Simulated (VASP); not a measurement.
# Li2Pd (P6/mmm) in VASP: further runs, part 2 of 2

VASP 6.6.1. The steps go on from the part before.

### Step 4. Single point, PBEsol (14.37 Å³/atom)

This run uses another cell than the first one, of 14.37 Å³/atom.

Contents of INCAR:

```
PREC = Accurate
ENCUT = 520
EDIFF = 1E-7
ISMEAR = 0
SIGMA = 0.1
LREAL = False
LASPH = True
NELM = 80
ALGO = Normal
ISIF = 2
LWAVE = False
LCHARG = True
GGA = PS
LELF = True
LVHAR = True
NBANDS = 15
```

Contents of KPOINTS:

```
Automatic mesh
0
Gamma
  12 12 16
```

Contents of POSCAR:

```
Li2Pd
1.0
    4.3012230861      0.0000000000      0.0000000000
   -2.1506115430      3.7249684599      0.0000000000
    0.0000000000      0.0000000000      2.6912783256
Li Pd
2 1
Direct
    0.3333333333      0.6666666667      0.5000000000
    0.6666666667      0.3333333333      0.5000000000
    0.0000000000      0.0000000000      0.0000000000
```

Potentials or basis: VASP PAW PBE potentials, release 64 (Li_sv, Pd).

Command:

```sh
$ cat potpaw_PBE.64/Li_sv/POTCAR potpaw_PBE.64/Pd/POTCAR > POTCAR
$ mpirun -np 1 vasp_std > vasp.out
```

OUTCAR:

```text
PREC = Accurate
   ENCUT = 520
   EDIFF = 1E-7
   ISMEAR = 0
   LREAL = False
   LASPH = True
   NELM = 80
   ISIF = 2
   GGA = PS

 ion  position               nearest neighbor table
   1  0.333  0.667  0.500-   2 2.48   2 2.48   2 2.48   3 2.82   3 2.82   3 2.82   3 2.82   3 2.82
                             3 2.82
   2  0.667  0.333  0.500-   1 2.48   1 2.48   1 2.48   3 2.82   3 2.82   3 2.82   3 2.82   3 2.82
                             3 2.82
   3  0.000  0.000  0.000-   1 2.82   2 2.82   1 2.82   2 2.82   1 2.82   1 2.82   2 2.82   2 2.82
                             2 2.82   2 2.82   1 2.82   1 2.82

  LATTYP: Found a hexagonal cell.
 ALAT       =     4.3012230861
 C/A-ratio  =     0.6257007069

  Lattice vectors:

 A1 = (   4.3012230861,   0.0000000000,   0.0000000000)
 A2 = (  -2.1506115430,   3.7249684599,   0.0000000000)
 A3 = (   0.0000000000,   0.0000000000,   2.6912783256)

Analysis of symmetry for initial positions (statically):
=====================================================================
 Subroutine PRICEL returns:
 Original cell was already a primitive cell.

 Routine SETGRP: Setting up the symmetry group for a
 hexagonal supercell.
[... 187 lines left out ...]
      9       8.1636      0.00000
     10       8.1636      0.00000
     11       9.5407      0.00000
     12       9.5407      0.00000
     13      12.9857      0.00000
     14      14.0233      0.00000
[... 401 lines left out ...]
      2     -40.9018      2.00000
      3      -0.1893      2.00000
      4       0.9006      2.00000
      5       1.5402      2.00000
      6       1.8774      2.00000
      7       3.0372      2.00000
      8       3.0955      2.00000
      9       4.3710      0.13062
     10       5.7285      0.00000
     11      10.8533      0.00000
     12      13.8411      0.00000
     13      14.8854      0.00000
     14      16.5577      0.00000
     15      18.0230      0.00000

 [... further k-points ...]

------------------------ aborting loop because EDIFF is reached ----------------------------------------

  FORCE on cell =-STRESS in cart. coord.  units (eV):
  Direction    XX          YY          ZZ          XY          YZ          ZX
  --------------------------------------------------------------------------------------
  -------------------------------------------------------------------------------------
  Total       -0.7676123     -0.7676123     -0.7726735     -0.0000000      0.0000000     -0.0000000
  in kB      -28.5219557    -28.5219557    -28.7100145     -0.0000000      0.0000000     -0.0000000
  external PRESSURE =     -28.5846420 kB  Pullay stress =       0.0000000 kB

 VOLUME and BASIS-vectors are now :
 -----------------------------------------------------------------------------
  energy-cutoff  :      520.00
  volume of cell :       43.12
      direct lattice vectors                 reciprocal lattice vectors
     4.301223086  0.000000000  0.000000000     0.232492010  0.134229324  0.000000000
    -2.150611543  3.724968460  0.000000000     0.000000000  0.268458649  0.000000000
     0.000000000  0.000000000  2.691278326     0.000000000  0.000000000  0.371570636

 POSITION                                       TOTAL-FORCE (eV/Angst)
 -----------------------------------------------------------------------------------
     -0.00000      2.48331      1.34564         0.000000      0.000000      0.000000
      2.15061      1.24166      1.34564         0.000000     -0.000000     -0.000000
      0.00000      0.00000      0.00000        -0.000000      0.000000      0.000000
 -----------------------------------------------------------------------------------
    total drift:                                0.000000     -0.000000     -0.000000

  FREE ENERGIE OF THE ION-ELECTRON SYSTEM (eV)
  ---------------------------------------------------
  free  energy   TOTEN  =       -10.8755278320 eV

  energy  without entropy=      -10.8724078750  energy(sigma->0) =      -10.87396785
```

OSZICAR:

```text
N       E                     dE             d eps       ncg     rms          rms(c)
DAV:   1     0.757705260017E+02    0.75771E+02   -0.69624E+03  5130   0.109E+03
DAV:   2    -0.382699085514E+01   -0.79598E+02   -0.71984E+02  6103   0.239E+02
DAV:   3    -0.111775882733E+02   -0.73506E+01   -0.72118E+01  9822   0.477E+01
DAV:   4    -0.112810357663E+02   -0.10345E+00   -0.10337E+00  5726   0.807E+00
DAV:   5    -0.112828180776E+02   -0.17823E-02   -0.17822E-02  7556   0.818E-01    0.543E+00
DAV:   6    -0.110598075049E+02    0.22301E+00   -0.20097E+00  5606   0.135E+01    0.233E+00
DAV:   7    -0.108884278651E+02    0.17138E+00   -0.34490E-01  5543   0.570E+00    0.771E-01
DAV:   8    -0.108767476962E+02    0.11680E-01   -0.17903E-02  7497   0.855E-01    0.323E-01
DAV:   9    -0.108754713810E+02    0.12763E-02   -0.62914E-03  6456   0.698E-01    0.771E-02
DAV:  10    -0.108755328718E+02   -0.61491E-04   -0.15155E-04  6430   0.112E-01    0.230E-02
DAV:  11    -0.108755281442E+02    0.47276E-05   -0.29579E-05  6875   0.533E-02    0.279E-03
DAV:  12    -0.108755279097E+02    0.23454E-06   -0.57749E-07  6787   0.737E-03    0.839E-04
DAV:  13    -0.108755278320E+02    0.77679E-07   -0.72700E-08  4859   0.224E-03
   1 F= -.10875528E+02 E0= -.10873968E+02  d E =-.311996E-02
```

It took 2.3 min on 1 thread of AMD EPYC 7R43 (Zen 3), shared host; peak memory 0.2 GiB.

Results:

| Quantity | Value |
| --- | --- |
| Free energy | -10.8755 eV |
| Band gap on the k mesh | zero (bands 8 and 9 overlap by 2.55 eV) |

Caveat: the cutoff is under 1.25 times the usual one of these potentials, so pressure, stress and relaxed cells hold a basis-set (Pulay) error; the PAW data sets were made with another functional, which shifts forces and pressure a little.

### Step 5. Single point, PBEsol (14.92 Å³/atom)

This run uses another cell than the first one, of 14.92 Å³/atom.

Contents of INCAR:

```
SYSTEM = Li2Pd
ALGO = Fast
EDIFF = 1E-6
ENCUT = 520
GGA = PS
ISIF = 2
ISMEAR = 0
LASPH = .TRUE.
LCHARG = .FALSE.
LREAL = .FALSE.
LWAVE = .FALSE.
NBANDS = 15
NELM = 60
PREC = Accurate
SIGMA = 0.1
```

Contents of KPOINTS:

```
k-points
0
G
  12 12 16
  0 0 0
```

Contents of POSCAR:

```
Li2Pd
1.0
    4.3660140283      0.0000000000      0.0000000000
   -2.1830070141      3.7810790618      0.0000000000
    0.0000000000      0.0000000000      2.7105605696
Li Pd
2 1
Direct
    0.3333333333      0.6666666667      0.5000000000
    0.6666666667      0.3333333333      0.5000000000
    0.0000000000      0.0000000000      0.0000000000
```

Command:

```sh
$ cat potpaw_PBE.64/Li_sv/POTCAR potpaw_PBE.64/Pd/POTCAR > POTCAR
$ mpirun -np 1 vasp_std > vasp.out
```

Wall time 3.1 min (1 thread of AMD EPYC 7R43 (Zen 3), shared host); peak memory 0.2 GiB.

The run converged. Its results:

- Free energy: -10.8409 eV
- Band gap on the k mesh: zero (bands 8 and 9 overlap by 2.55 eV)

Levels at points of the mesh, in eV from the Fermi level:
```
           k point  band 6  band 7  band 8  band 9  band 10  band 11
(0.00, 0.00, 0.00)   -2.78   -0.96   -0.96    3.78     3.78     5.10
(0.50, 0.00, 0.00)   -1.82   -1.73   -1.02   -0.97     0.70     6.34
(0.00, 0.00, 0.50)   -1.96   -1.96    0.84    1.77     6.49     6.49
(0.50, 0.00, 0.50)   -1.68   -1.07    0.81    1.46     3.76     6.45
```

Caveat: the cutoff is under 1.25 times the usual one of these potentials, so pressure, stress and relaxed cells hold a basis-set (Pulay) error; the PAW data sets were made with another functional, which shifts forces and pressure a little.

### Step 6. Relaxation of shape and atoms at fixed volume, PBEsol (14.37 Å³/atom)

This run uses another cell than the first one, of 14.37 Å³/atom.

Contents of INCAR:

```
  PREC = Accurate
  ENCUT = 600
  EDIFF = 1E-7
  ISMEAR = 0
  SIGMA = 0.1
  LREAL = F
  LASPH = T
  NELM = 100
  ALGO = Fast
  ISIF = 4
  LWAVE = F
  LCHARG = F
  GGA = PS
  IBRION = 2
  NSW = 50
  EDIFFG = -0.01
```

Contents of KPOINTS:

```
regular mesh
0
Gamma
  12 12 16
```

Contents of POSCAR:

```
Li2Pd
1.0
    4.2928131593      0.0000000000      0.0000000000
   -2.1464065796      3.7176852497      0.0000000000
    0.0000000000      0.0000000000      2.7018334665
Li Pd
2 1
Direct
    0.3333333333      0.6666666667      0.5000000000
    0.6666666667      0.3333333333      0.5000000000
    0.0000000000      0.0000000000      0.0000000000
```

Potentials or basis: VASP PAW PBE potentials, release 64 (Li_sv, Pd).

Command:

```sh
$ cat potpaw_PBE.64/Li_sv/POTCAR potpaw_PBE.64/Pd/POTCAR > POTCAR
$ mpirun -np 1 vasp_std > vasp.out
```

Wall time 6.9 min (1 thread of AMD EPYC 7R43 (Zen 3), shared host); peak memory 0.23 GiB.

It converged, with:

- Free energy: -10.8773 eV
- Energy gained by relaxing: 0.1 meV/atom
- Ionic steps: 3
- Pressure after relaxing: -2.9 GPa
- Band gap on the k mesh: zero (bands 8 and 9 overlap by 2.55 eV)

Stress tensor (GPa, compression positive):
```
-2.87  0.00  0.00
 0.00 -2.87  0.00
 0.00  0.00 -3.03
```

The path:
| step | energy change (eV) | largest force (eV/Å) | pressure (GPa) | volume (Å³) |
| --- | --- | --- | --- | --- |
| 1 | 0.0000 | 0.0000 | -3.01 | 43.12 |
| 2 | -0.0003 | 0.0000 | -2.95 | 43.12 |
| 3 | -0.0004 | 0.0000 | -2.92 | 43.12 |

Final structure:
```cif
data_structure
_symmetry_space_group_name_H-M 'P 1'
_symmetry_Int_Tables_number 1
_cell_length_a 4.2997
_cell_length_b 4.2997
_cell_length_c 2.6932
_cell_angle_alpha 90.000
_cell_angle_beta 90.000
_cell_angle_gamma 120.000
_cell_volume 43.12
loop_
_atom_site_label
_atom_site_type_symbol
_atom_site_fract_x
_atom_site_fract_y
_atom_site_fract_z
_atom_site_occupancy
Li1 Li 0.33333 0.66667 0.50000 1
Li2 Li 0.66667 0.33333 0.50000 1
Pd1 Pd 0.00000 0.00000 0.00000 1
```

Levels at points of the mesh, in eV from the Fermi level:
```
           k point  band 6  band 7  band 8  band 9  band 10  band 11
(0.00, 0.00, 0.00)   -2.89   -1.00   -1.00    3.91     3.91     5.28
(0.50, 0.00, 0.00)   -1.86   -1.75   -1.07   -1.01     0.71     6.63
(0.00, 0.00, 0.50)   -2.04   -2.04    0.83    1.81     6.56     6.56
(0.50, 0.00, 0.50)   -1.74   -1.10    0.76    1.42     3.85     6.65
```

Caveat: the cutoff is under 1.25 times the usual one of these potentials, so pressure, stress and relaxed cells hold a basis-set (Pulay) error; the PAW data sets were made with another functional, which shifts forces and pressure a little.

### Step 7. The runs side by side

```tsv
task	cell	cutoff (eV)	gap on the mesh (eV)
single point	a = 4.252, b = 4.252, c = 2.676 Å, angles 90.0, 90.0, 120.0°, 3 atoms	520	none
single point	a = 4.222, b = 4.222, c = 2.724 Å, angles 90.0, 90.0, 120.0°, 3 atoms	520	none
single point	a = 4.301, b = 4.301, c = 2.691 Å, angles 90.0, 90.0, 120.0°, 3 atoms	520	none
single point	a = 4.366, b = 4.366, c = 2.711 Å, angles 90.0, 90.0, 120.0°, 3 atoms	520	none
relaxation of shape and atoms at fixed volume	relaxed from a = 4.293, b = 4.293, c = 2.702 Å, angles 90.0, 90.0, 120.0°, 3 atoms	600	none
```

Alike in all rows: level PBEsol; potentials or basis VASP PAW PBE potentials, release 64 (Li_sv, Pd); no spin polarisation; k mesh 12 × 12 × 16; smearing gaussian 0.1 eV.

Caveats: the cutoff is under 1.25 times the usual one of these potentials, so pressure, stress and relaxed cells hold a basis-set (Pulay) error; the PAW data sets were made with another functional, which shifts forces and pressure a little.

Total energies depend on the potentials used, so only differences within one code and one set of settings carry meaning.
